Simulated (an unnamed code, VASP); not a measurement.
# AlAs in two plane-wave programs

One calculation is typed for both programs; each brings its own data sets and cutoff. How far apart do they land? The cell comes out of the VASP series on this material, whose earlier steps may have relaxed, scaled or displaced it; both programs get it as it stands.

Program: the unnamed code. Level of theory: plane waves, with VASP 6.6.1 beside it; single point at PBEsol, single point at PBEsol, spin-orbit coupling and band structure at PBEsol. Results are calculated unless marked as measured.

### Step 1. Set-up

The structure is cubic, space group F-43m (No. 216). The conventional cell has a = 5.661 Å, b = 5.661 Å, c = 5.661 Å, α = 90.00°, β = 90.00°, γ = 90.00°. Al has 4 As at 2.45 Å nearest. Nearest to As lie 4 Al at 2.45 Å. Farther neighbours are not listed.

### Step 2. VASP: single point, PBEsol

A single point gives forces, pressure and levels at one fixed geometry, so differences don't come from the geometry; what else differs is listed under the comparison.

Lines of VASP's logs that name or quote its potential files are left out.

File INCAR:

```
SYSTEM = AlAs
PREC = Accurate
ENCUT = 400
EDIFF = 1E-08
NELM = 100
ISMEAR = 0
SIGMA = 0.02
LREAL = .FALSE.
ALGO = Normal
GGA = PS
NBANDS = 10
LORBIT = 11
LWAVE = .FALSE.
LCHARG = .FALSE.
KPAR = 4
```

File POSCAR:

```
AlAs
1.0
    0.0000000000      2.8304000000      2.8304000000
    2.8304000000      0.0000000000      2.8304000000
    2.8304000000      2.8304000000      0.0000000000
Al As
1 1
Direct
    0.0000000000      0.0000000000      0.0000000000
    0.2500000000      0.2500000000      0.2500000000
```

File KPOINTS:

```
Automatic mesh
0
Gamma
8 8 8
0 0 0
```

File KPOINTS_OPT:

```
points round the band edges
26
Reciprocal
  0.0000000000   0.0000000000   0.0000000000 1
  0.5000000000   0.5000000000   0.0000000000 1
  0.0000000000  -0.0036037772  -0.0036037772 1
  0.0000000000   0.0036037772   0.0036037772 1
 -0.0036037772   0.0000000000  -0.0036037772 1
  0.0036037772   0.0000000000   0.0036037772 1
 -0.0036037772  -0.0036037772   0.0000000000 1
  0.0036037772   0.0036037772   0.0000000000 1
  0.0000000000  -0.0135141645  -0.0135141645 1
  0.0000000000   0.0135141645   0.0135141645 1
 -0.0135141645   0.0000000000  -0.0135141645 1
  0.0135141645   0.0000000000   0.0135141645 1
 -0.0135141645  -0.0135141645   0.0000000000 1
  0.0135141645   0.0135141645   0.0000000000 1
  0.5000000000   0.4963962228  -0.0036037772 1
  0.5000000000   0.5036037772   0.0036037772 1
  0.4963962228   0.5000000000  -0.0036037772 1
  0.5036037772   0.5000000000   0.0036037772 1
  0.4963962228   0.4963962228   0.0000000000 1
  0.5036037772   0.5036037772   0.0000000000 1
  0.5000000000   0.4864858355  -0.0135141645 1
  0.5000000000   0.5135141645   0.0135141645 1
  0.4864858355   0.5000000000  -0.0135141645 1
  0.5135141645   0.5000000000   0.0135141645 1
  0.4864858355   0.4864858355   0.0000000000 1
  0.5135141645   0.5135141645   0.0000000000 1
```

PAW data sets: Al and As (PBE family, release 64).

Run with:

```sh
$ mpirun -np 4 vasp_std
```

Numbers of over 12 decimals in the logs are rounded to 6 here.

Output:

```text
[banner, memory and clock lines left out]
running    4 mpi-ranks, on    1 nodes
 distrk:  each k-point on    1 cores,    4 groups
 distr:  one band on    1 cores,    1 groups

 POSCAR found type information on POSCAR AlAs
 POSCAR found :  2 types and       2 ions
|                                                                             |
|               ----> ADVICE to this user running VASP <----                  |
|                                                                             |
|     You enforced a specific xc type in the INCAR file but a different       |
|     [... a line on the potential file left out ...]
|     I HOPE YOU KNOW WHAT YOU ARE DOING!                                     |
|                                                                             |

 LDA part: xc-table for (Slater+PW92), standard interpolation
 POSCAR, INCAR and KPOINTS ok, starting setup
 FFT: planning ... GRIDC
 FFT: planning ... GRID_SOFT
 FFT: planning ... GRID
 WAVECAR not read
 entering main loop
       N       E                     dE             d eps       ncg     rms          rms(c)
DAV:   1     0.103164654173E+02    0.10316E+02   -0.27369E+03   588   0.490E+02
DAV:   2    -0.952033377930E+01   -0.19837E+02   -0.19244E+02   732   0.807E+01
DAV:   3    -0.103259124260E+02   -0.80558E+00   -0.80456E+00   730   0.173E+01
DAV:   4    -0.103308443653E+02   -0.49319E-02   -0.49317E-02   684   0.161E+00
DAV:   5    -0.103309306679E+02   -0.86303E-04   -0.86302E-04   680   0.202E-01    0.328E+00
DAV:   6    -0.101107357080E+02    0.22019E+00   -0.36327E-01   612   0.233E+00    0.187E+00
DAV:   7    -0.100636226703E+02    0.47113E-01   -0.17794E-01   702   0.174E+00    0.655E-01
DAV:   8    -0.100618702164E+02    0.17525E-02   -0.11090E-02   624   0.523E-01    0.925E-02
DAV:   9    -0.100618895151E+02   -0.19299E-04   -0.48344E-04   658   0.127E-01    0.457E-02
DAV:  10    -0.100619368522E+02   -0.47337E-04   -0.59380E-05   666   0.454E-02    0.612E-03
DAV:  11    -0.100619384044E+02   -0.15523E-05   -0.46694E-06   706   0.110E-02    0.518E-03
DAV:  12    -0.100619382981E+02    0.10633E-06   -0.17608E-06   638   0.581E-03    0.312E-03
DAV:  13    -0.100619382976E+02    0.46617E-09   -0.17356E-07   646   0.199E-03    0.118E-03
DAV:  14    -0.100619383080E+02   -0.10378E-07   -0.36337E-08   632   0.866E-04    0.181E-04
DAV:  15    -0.100619383047E+02    0.32946E-08   -0.52861E-10   336   0.164E-04
   1 F= -.10061938E+02 E0= -.10061938E+02  d E =-.223148E-11
 Start KPOINTS_OPT (optional k-point list driver)
k-point batch [1-26\26]
       N       E                     dE             ncg
DAV:   1     0.575819628888E+03   -0.29476E+04      528
DAV:   2     0.406226577888E+02   -0.53520E+03      724
DAV:   3     0.230902874098E+02   -0.17532E+02      804
DAV:   4     0.230138129752E+02   -0.76474E-01      638
DAV:   5     0.230127192829E+02   -0.10937E-02      734
DAV:   6     0.230126931499E+02   -0.26133E-04      664
DAV:   7     0.230126923937E+02   -0.75617E-06      720
DAV:   8     0.230126923726E+02   -0.21136E-07      702
DAV:   9     0.230126923730E+02    0.45568E-09      586
```

OUTCAR, selected parts (step 2):

```text
ion  position               nearest neighbor table
   1  0.000  0.000  0.000-   2 2.45   2 2.45   2 2.45   2 2.45
   2  0.250  0.250  0.250-   1 2.45   1 2.45   1 2.45   1 2.45

  LATTYP: Found a face centered cubic cell.
 ALAT       =     5.6608000000

 Subroutine GETGRP returns: Found 24 space group operations
 (whereof 24 operations were pure point group operations)

The static configuration has the point symmetry T_d .

 Found     29 irreducible k-points:

   k-points           NKPTS =     29   k-points in BZ     NKDIM =     29   number of bands    NBANDS=     10

   dimension x,y,z NGX =    28 NGY =   28 NGZ =   28
   dimension x,y,z NGXF=    56 NGYF=   56 NGZF=   56

   ENCUT  =  400.0 eV  29.40 Ry    5.42 a.u.   6.53  6.53  6.53*2*pi/ulx,y,z

   NELECT =       8.0000    total number of electrons

 k-points in reciprocal lattice and weights: Automatic mesh
   0.00000000  0.00000000  0.00000000       0.002
   0.12500000  0.00000000  0.00000000       0.016
   0.25000000  0.00000000  0.00000000       0.016
   0.37500000  0.00000000  0.00000000       0.016
   0.50000000  0.00000000  0.00000000       0.008
   0.12500000  0.12500000  0.00000000       0.012
   0.25000000  0.12500000  0.00000000       0.047
   0.37500000  0.12500000  0.00000000       0.047
   0.50000000  0.12500000  0.00000000       0.047
[...]
-0.37500000  0.50000000  0.12500000       0.023
  -0.25000000  0.50000000  0.25000000       0.012

 average (electrostatic) potential at core
       1 -75.9419       2 -49.4163

 E-fermi :   3.8855

 k-point     1 :       0.0000    0.0000    0.0000
  band No.  band energies     occupation
      1      -8.0853      2.00000
      2       3.8025      2.00000
      3       3.8025      2.00000
      4       3.8025      2.00000
      5       5.7818      0.00000
      6       8.0645      0.00000
      7       8.0645      0.00000
      8       8.0645      0.00000
      9      12.5132      0.00000
    ...

 k-point     2 :       0.1250    0.0000    0.0000
  band No.  band energies     occupation
      1      -7.9318      2.00000
      2       2.3586      2.00000
      3       3.6408      2.00000
      4       3.6408      2.00000
      5       6.5413      0.00000
      6       8.3470      0.00000
      7       8.3470      0.00000
      8       8.4548      0.00000
      9      12.1640      0.00000
    ...

 k-point     3 :       0.2500    0.0000    0.0000
  band No.  band energies     occupation
      1      -7.5056      2.00000
      2       0.3924      2.00000
      3       3.3224      2.00000
      4       3.3224      2.00000
      5       6.3604      0.00000
      6       8.6815      0.00000
      7       8.6815      0.00000
      8      10.1823      0.00000
      9      12.0549      0.00000
    ...

  Total        0.2282751      0.2282751      0.2282751      0.0000000      0.0000000     -0.0000000
  in kB        8.0648379      8.0648379      8.0648379      0.0000000      0.0000000     -0.0000000
  external PRESSURE =       8.0648379 kB  Pullay stress =       0.0000000 kB

  energy-cutoff  :      400.00
  volume of cell :       45.35
      direct lattice vectors                 reciprocal lattice vectors
     0.000000000  2.830400000  2.830400000    -0.176653477  0.176653477  0.176653477
     2.830400000  0.000000000  2.830400000     0.176653477 -0.176653477  0.176653477
     2.830400000  2.830400000  0.000000000     0.176653477  0.176653477 -0.176653477

 POSITION                                       TOTAL-FORCE (eV/Angst)
 -----------------------------------------------------------------------------------
      0.00000      0.00000      0.00000        -0.000000      0.000000      0.000000
      1.41520      1.41520      1.41520         0.000000     -0.000000     -0.000000
 -----------------------------------------------------------------------------------
    total drift:                                0.000000      0.000000      0.000000

  FREE ENERGIE OF THE ION-ELECTRON SYSTEM (eV)
  ---------------------------------------------------
  free  energy   TOTEN  =       -10.0619383047 eV

  energy  without entropy=      -10.0619383047  energy(sigma->0) =      -10.06193830

 total charge
# of ion       s       p       d       tot
------------------------------------------
    1        0.403   0.369   0.000   0.772
    2        1.197   1.683   0.024   2.905
--------------------------------------------------
tot          1.600   2.052   0.024   3.676

[... 3 further parts left out ...]
```

The run ends at a pressure of 0.81 GPa.

### Step 3. The unnamed code: single point, PBEsol

The unnamed code runs on its default PAW (the set named soft_2) files.

The same cell, functional, mesh and smearing now go to the unnamed code, which takes its cutoff from its data sets.

File input.yaml:

```yaml
crystal:
  lattice:
    - [0.0, 2.8304, 2.8304]
    - [2.8304, 0.0, 2.8304]
    - [2.8304, 2.8304, 0.0]
  atoms:
    - { symbol: Al, position: [0.0, 0.0, 0.0] }
    - { symbol: As, position: [0.25, 0.25, 0.25] }
hamiltonian:
  xc: pbesol
  pseudopotentials: { kind: paw }
kpoints:
  mp_grid: { grid: [8, 8, 8] }
scf:
  occupations: { method: gaussian, width: 0.02 }
  n_extra_bands: 4
output:
  forces: true
  stress: true
  eigenvalues: true
```

Run with:

```sh
$ dft run input.yaml --threads 2 --pin off --max-ram 4608MiB --backend cpu --events-out ev --progress --plain --runs-dir out
```

Output:

```text
scf.n_extra_bands = 4 over 9 filled bands (N_el = 18.0): the run solves 13 bands
Engine: dft, aarch64-unknown-linux-gnu
Pseudopotentials: kind: paw
Pseudopotential: Al, paw, valence charge 3, recommended cutoff 420 eV (normal), Al.paw
Pseudopotential: As, paw, valence charge 15, recommended cutoff 420 eV (normal), As.paw
Functional definition: PBEsol
  exchange = pbesol_x
  correlation = pbesol_c
Crystal: 2 atoms, lattice volume = 45.350 Å³
Basis set: ecut = 420 eV, 893 PW (Γ), exchange–correlation on 54×54×54 points (8 copies of the dense FFT grid, shifted against one another)
Bands: 13, of which v1, the nominal top of the filled ones, is band 9 counted from 1 (8 counted from 0)
Symmetry: 24 space group operations
Space group: F-43m (ITA 216), of the structure as read, at distance tolerance 3.6e-5 Å
k-points: 29 of 512 (time reversal used)
Non-local potential: Al, projectors of the file, l = 0: 2, l = 1: 2, l = 2: 1
Non-local potential: As, projectors of the file, l = 0: 2, l = 1: 2, l = 2: 3, l = 3: 1
PAW form: soft (Blöchl's): semilocal exchange-correlation on the pseudo side does not see the compensation charge
PAW frozen core: Al, regenerated for the run's functional, and the local potential with it (the file was generated under x = pbe(κ = 0.804, μ = 0.219515), c = pbe(β = 0.066725))
PAW frozen core: As, regenerated for the run's functional, and the local potential with it (the file was generated under x = pbe(κ = 0.804, μ = 0.219515), c = pbe(β = 0.066725))
PAW one-centre angular grid: Al, 110 points (default); XC on 64 Gauss nodes
PAW one-centre angular grid: As, 590 points (default); XC on 64 Gauss nodes
Initial density: superposition of atomic densities (neutral atoms: chi_scale 0, normalization atom), corrected by the library's trained network
Initial wavefunctions: pseudopotential atomic-orbital guess
Functional: x = pbesol(κ = 0.804, μ = 0.123457), c = pbesol(β = 0.046)
SCF iter   1: F=—  HF=-5338.443241 eV  |F-HF|=—  |Δ(HF+E_count)|=         —  Δρ=2.73e-3  dr2=5.88e-3  ethr=1.77e-3  ⟨swp⟩=6.0  Hψ=2352  notcnv=0
preconditioner: auto → none  [insulator: Δε(μ)=1.292 eV  Ē_g=9.858 eV  σ=0.020 eV  W_gap=1.00  n_scr=14 (ndim 8)  ℏωp=15.6 eV  f_vac=0.006  D(μ)=0.00/eV (n_scr^D=0)  ε∞_Penn≈3.5]
SCF iter   2: F=—  HF=-5338.441566 eV  |F-HF|=—  |Δ(HF+E_count)|=   1.68e-3  Δρ=1.08e-3  dr2=5.40e-4  ethr=3.27e-5  ⟨swp⟩=2.6  Hψ=832  notcnv=0
SCF iter   3: F=—  HF=-5338.441570 eV  |F-HF|=—  |Δ(HF+E_count)|=   4.18e-6  Δρ=3.44e-4  dr2=4.98e-5  ethr=3.00e-6  ⟨swp⟩=2.0  Hψ=493  notcnv=0
SCF iter   4: F=—  HF=-5338.441550 eV  |F-HF|=—  |Δ(HF+E_count)|=   1.98e-5  Δρ=7.94e-5  dr2=1.58e-6  ethr=2.77e-7  ⟨swp⟩=2.6  Hψ=575  notcnv=0
SCF iter   5: F=—  HF=-5338.441551 eV  |F-HF|=—  |Δ(HF+E_count)|=   7.56e-7  Δρ=9.48e-6  dr2=2.39e-8  ethr=8.77e-9  ⟨swp⟩=2.0  Hψ=621  notcnv=0
SCF iter   6: F=-5338.441551 eV  HF=-5338.441551 eV  |F-HF|=5.36e-9  |Δ(HF+E_count)|=   7.45e-8  Δρ=3.22e-6  dr2=3.08e-9  ethr=1.33e-10  ⟨swp⟩=4.0  Hψ=1096  notcnv=0
SCF 1 converged in 6 iterations: F = -5338.441551 eV  dr2 = 3.08e-9
  greatest PAW one-centre occupation: 0.999 electrons in one spin orbital (limit 2), on the As atom at site 1 (counted from 0), in its partial waves of l = 2
SCF converged after 6 iterations
Free energy (F): -5338.441551 eV
Harris-Foulkes:  -5338.441551 eV  (|F-HF|=5.36e-9)
Internal energy: -5338.441551 eV  (E = F + TS)
E sigma→0 (E₀):  -5338.441551 eV
Fermi energy:    6.938264 eV
--- Per-component energies (eV) ---
  E_band       = -268.507962
  E_kinetic    = 126.748459
  E_local      = -2115.992098  (includes V_loc(G=0)·N_el)
  E_nonlocal   = -657.625676
  E_hartree    = 1130.067186
  E_xc         = -118.031771
  E_vxc        = -108.399773  (∫ρ·V_xc dr)
  E_paw        = -2248.257165  (= ΣΔE_a)
  E_vpaw       = 226.624405  (= ΣTr[D̂ρ^β])
  E_aug_tail   = 0.000005  (compensation charges beyond the density's cutoff)
  E_ewald      = -1456.336059
  E_core_change = 0.985568  (= ΣΔE_core)
  E_smearing   = -0.000000  (= −TS)
  E_closure    = -0.000000  (closes the sum)
  Σ components = -5338.441551   (vs F -5338.441551, Δ=0.00e0)
--- Forces (eV/Å), atoms counted from 1 ---
  atom   1  Al     0.00000000    -0.00000000    -0.00000000
  atom   2  As    -0.00000000     0.00000000     0.00000000
  max |Σ_I F_I| component: 1.55e-16 eV/Å
--- Stress (GPa, compression-positive) ---
        0.538835       0.000000      -0.000000
        0.000000       0.538835       0.000000
       -0.000000       0.000000       0.538835
  P = ⅓ Tr σ = 0.5388 GPa (5.388 kbar)
--- Band table (eV; the first three rows and the last of 29) ---
  k-point 0: bands = [... 5 lower, -5.6147, 6.2730, 6.2730, 6.2730, 8.2352, 10.5471, 10.5471, 10.5471]
  k-point 1: bands = [... 5 lower, -5.4616, 4.8298, 6.1121, 6.1121, 9.0026, 10.8288, 10.8288, 10.9301]
  k-point 2: bands = [... 5 lower, -5.0369, 2.8684, 5.7950, 5.7950, 8.8302, 11.1628, 11.1628, 12.6488]
  k-point 28: bands = [... 5 lower, -3.6140, 1.1941, 3.0667, 3.4244, 10.5090, 11.8963, 11.9245, 12.2572]
```

Wall time 1.7 s (2 threads of Arm Neoverse N1, shared host); peak memory 0.29 GiB; 3 s of CPU time.

In the SCF lines HF is the Harris–Foulkes energy and dr2 the Hartree energy of the density residual, in eV; the loop may stop once dr2 is under the threshold and the program's other checks hold. Hψ counts applications of the Hamiltonian.

The run ends at a pressure of 0.54 GPa.

### Step 4. Side by side

Known differences besides the PAW data sets themselves: the data sets hold 18 valence electrons in the unnamed code (default PAW (the set named soft_2) files) and 8 in VASP; the cutoff is 420 eV in the unnamed code and 400 eV in VASP; the unnamed code makes its cores anew for this functional, VASP keeps those of its PBE data sets; VASP leaves aspherical gradient terms in its spheres out (LASPH is not set), the unnamed code keeps them. Total energies have different zeros and are not compared.

Compared:

| quantity | unnamed code | VASP | difference |
| --- | --- | --- | --- |
| pressure (GPa) | 0.54 | 0.81 | -0.27 |
| gap on the k mesh (eV) | 1.331 | 1.319 | +0.012 |

### Step 5. Looking for the cause

An all-electron run, which needs no data sets, serves as referee.

| run | difference in gap on the k mesh (eV) |
| --- | --- |
| as above | 0.012 |
| unnamed code's all-electron LAPW method | 0.011 |

The further unnamed-code run took 12 s on 2 threads of Arm Neoverse N1, shared host.

### Step 6. VASP: single point, PBEsol, spin-orbit coupling

With cell and atoms fixed, the geometry can't cause a difference; cores, projectors, grids and the points listed under the comparison can.

Edit INCAR of step 2 so:

```diff
@@ -10,3 +10,8 @@
 GGA = PS
-NBANDS = 10
+LNONCOLLINEAR = .TRUE.
+MAGMOM = 0 0 0 0 0 0
+NBANDS = 20
+GGA_COMPAT = .FALSE.
+LASPH = .TRUE.
+LSORBIT = .TRUE.
 LORBIT = 11
```

POSCAR is that of step 2.

KPOINTS is that of step 2.

KPOINTS_OPT is that of step 2.

Run with:

```sh
$ mpirun -np 4 vasp_ncl
```

Output:

```text
[banner, memory and clock lines left out]
running    4 mpi-ranks, on    1 nodes
[...]
[... a notice as in an earlier step ...]

 LDA part: xc-table for (Slater+PW92), standard interpolation
 POSCAR, INCAR and KPOINTS ok, starting setup
[...]
entering main loop
       N       E                     dE             d eps       ncg     rms          rms(c)
DAV:   1     0.148043886026E+02    0.14804E+02   -0.22859E+03  1720   0.502E+02
DAV:   2    -0.893344759268E+01   -0.23738E+02   -0.21742E+02  2252   0.983E+01
DAV:   3    -0.103292928952E+02   -0.13958E+01   -0.13853E+01  2220   0.225E+01
DAV:   4    -0.103429736757E+02   -0.13681E-01   -0.13678E-01  2020   0.268E+00
[...]
DAV:  13    -0.100742818146E+02    0.80946E-07   -0.63633E-07  1972   0.430E-03    0.115E-03
DAV:  14    -0.100742818253E+02   -0.10608E-07   -0.19358E-08  2032   0.899E-04    0.103E-03
DAV:  15    -0.100742818330E+02   -0.77334E-08   -0.13191E-09   980   0.239E-04
   1 F= -.10074282E+02 E0= -.10074282E+02  d E =-.935793E-29  mag=    -0.0000    -0.0000     0.0000
 Start KPOINTS_OPT (optional k-point list driver)
k-point batch [1-26\26]
       N       E                     dE             ncg
DAV:   1     0.663713110526E+03   -0.24967E+04     1040
DAV:   2     0.343380825148E+02   -0.62938E+03     1360
DAV:   3     0.291145080147E+00   -0.34047E+02     1464
DAV:   4    -0.241581287583E-01   -0.31530E+00     1304
[...]
DAV:   8    -0.305245586333E-01   -0.28333E-06     1276
DAV:   9    -0.305245729771E-01   -0.14344E-07     1212
DAV:  10    -0.305245738115E-01   -0.83439E-09     1004
```

Hardware: 4 MPI ranks of AMD EPYC 7R43 (Zen 3), shared host.

From OUTCAR (step 6):

```text
  Total        0.2280491      0.2280491      0.2280491      0.0000000      0.0000000      0.0000000
  in kB        8.0568526      8.0568526      8.0568526      0.0000000      0.0000000      0.0000000
  external PRESSURE =       8.0568526 kB  Pullay stress =       0.0000000 kB

 POSITION                                       TOTAL-FORCE (eV/Angst)
 -----------------------------------------------------------------------------------
      0.00000      0.00000      0.00000        -0.000000     -0.000000     -0.000000
      1.41520      1.41520      1.41520         0.000000      0.000000      0.000000
 -----------------------------------------------------------------------------------
    total drift:                                0.000000      0.000000      0.000000

  FREE ENERGIE OF THE ION-ELECTRON SYSTEM (eV)
  ---------------------------------------------------
  free  energy   TOTEN  =       -10.0742818330 eV

  energy  without entropy=      -10.0742818330  energy(sigma->0) =      -10.07428183

 magnetization (x)
# of ion       s       p       d       tot
------------------------------------------
    1       -0.000  -0.000   0.000  -0.000
    2       -0.000   0.000  -0.000  -0.000
--------------------------------------------------
tot         -0.000  -0.000  -0.000  -0.000

 magnetization (y)
# of ion       s       p       d       tot
------------------------------------------
    1        0.000   0.000   0.000   0.000
    2       -0.000   0.000  -0.000  -0.000
--------------------------------------------------
tot          0.000   0.000  -0.000   0.000

 magnetization (z)
# of ion       s       p       d       tot
------------------------------------------
    1       -0.000  -0.000   0.000  -0.000
    2        0.000  -0.000  -0.000  -0.000
--------------------------------------------------
tot         -0.000  -0.000  -0.000  -0.000

[... 1 part as in an earlier step ...]

[... 2 further parts left out ...]
[key lines of the parts left out:]
E-fermi :   4.0503
```

The run ends at a pressure of 0.81 GPa.

(Continued in part 2 of 2.)

[Lines on the potential files, build, host, timing and source positions are cut from VASP's logs without a mark.]

[Logs are printed without paths, hosts, clocks, repeated set-up lines and the standing remarks that a program may print on its own settings, such as how far it seeks lower states.]

[Hosts, paths, dates, database ids (printed as entryN), source tags and the programs' standing remarks are cut or masked in the printed files.]
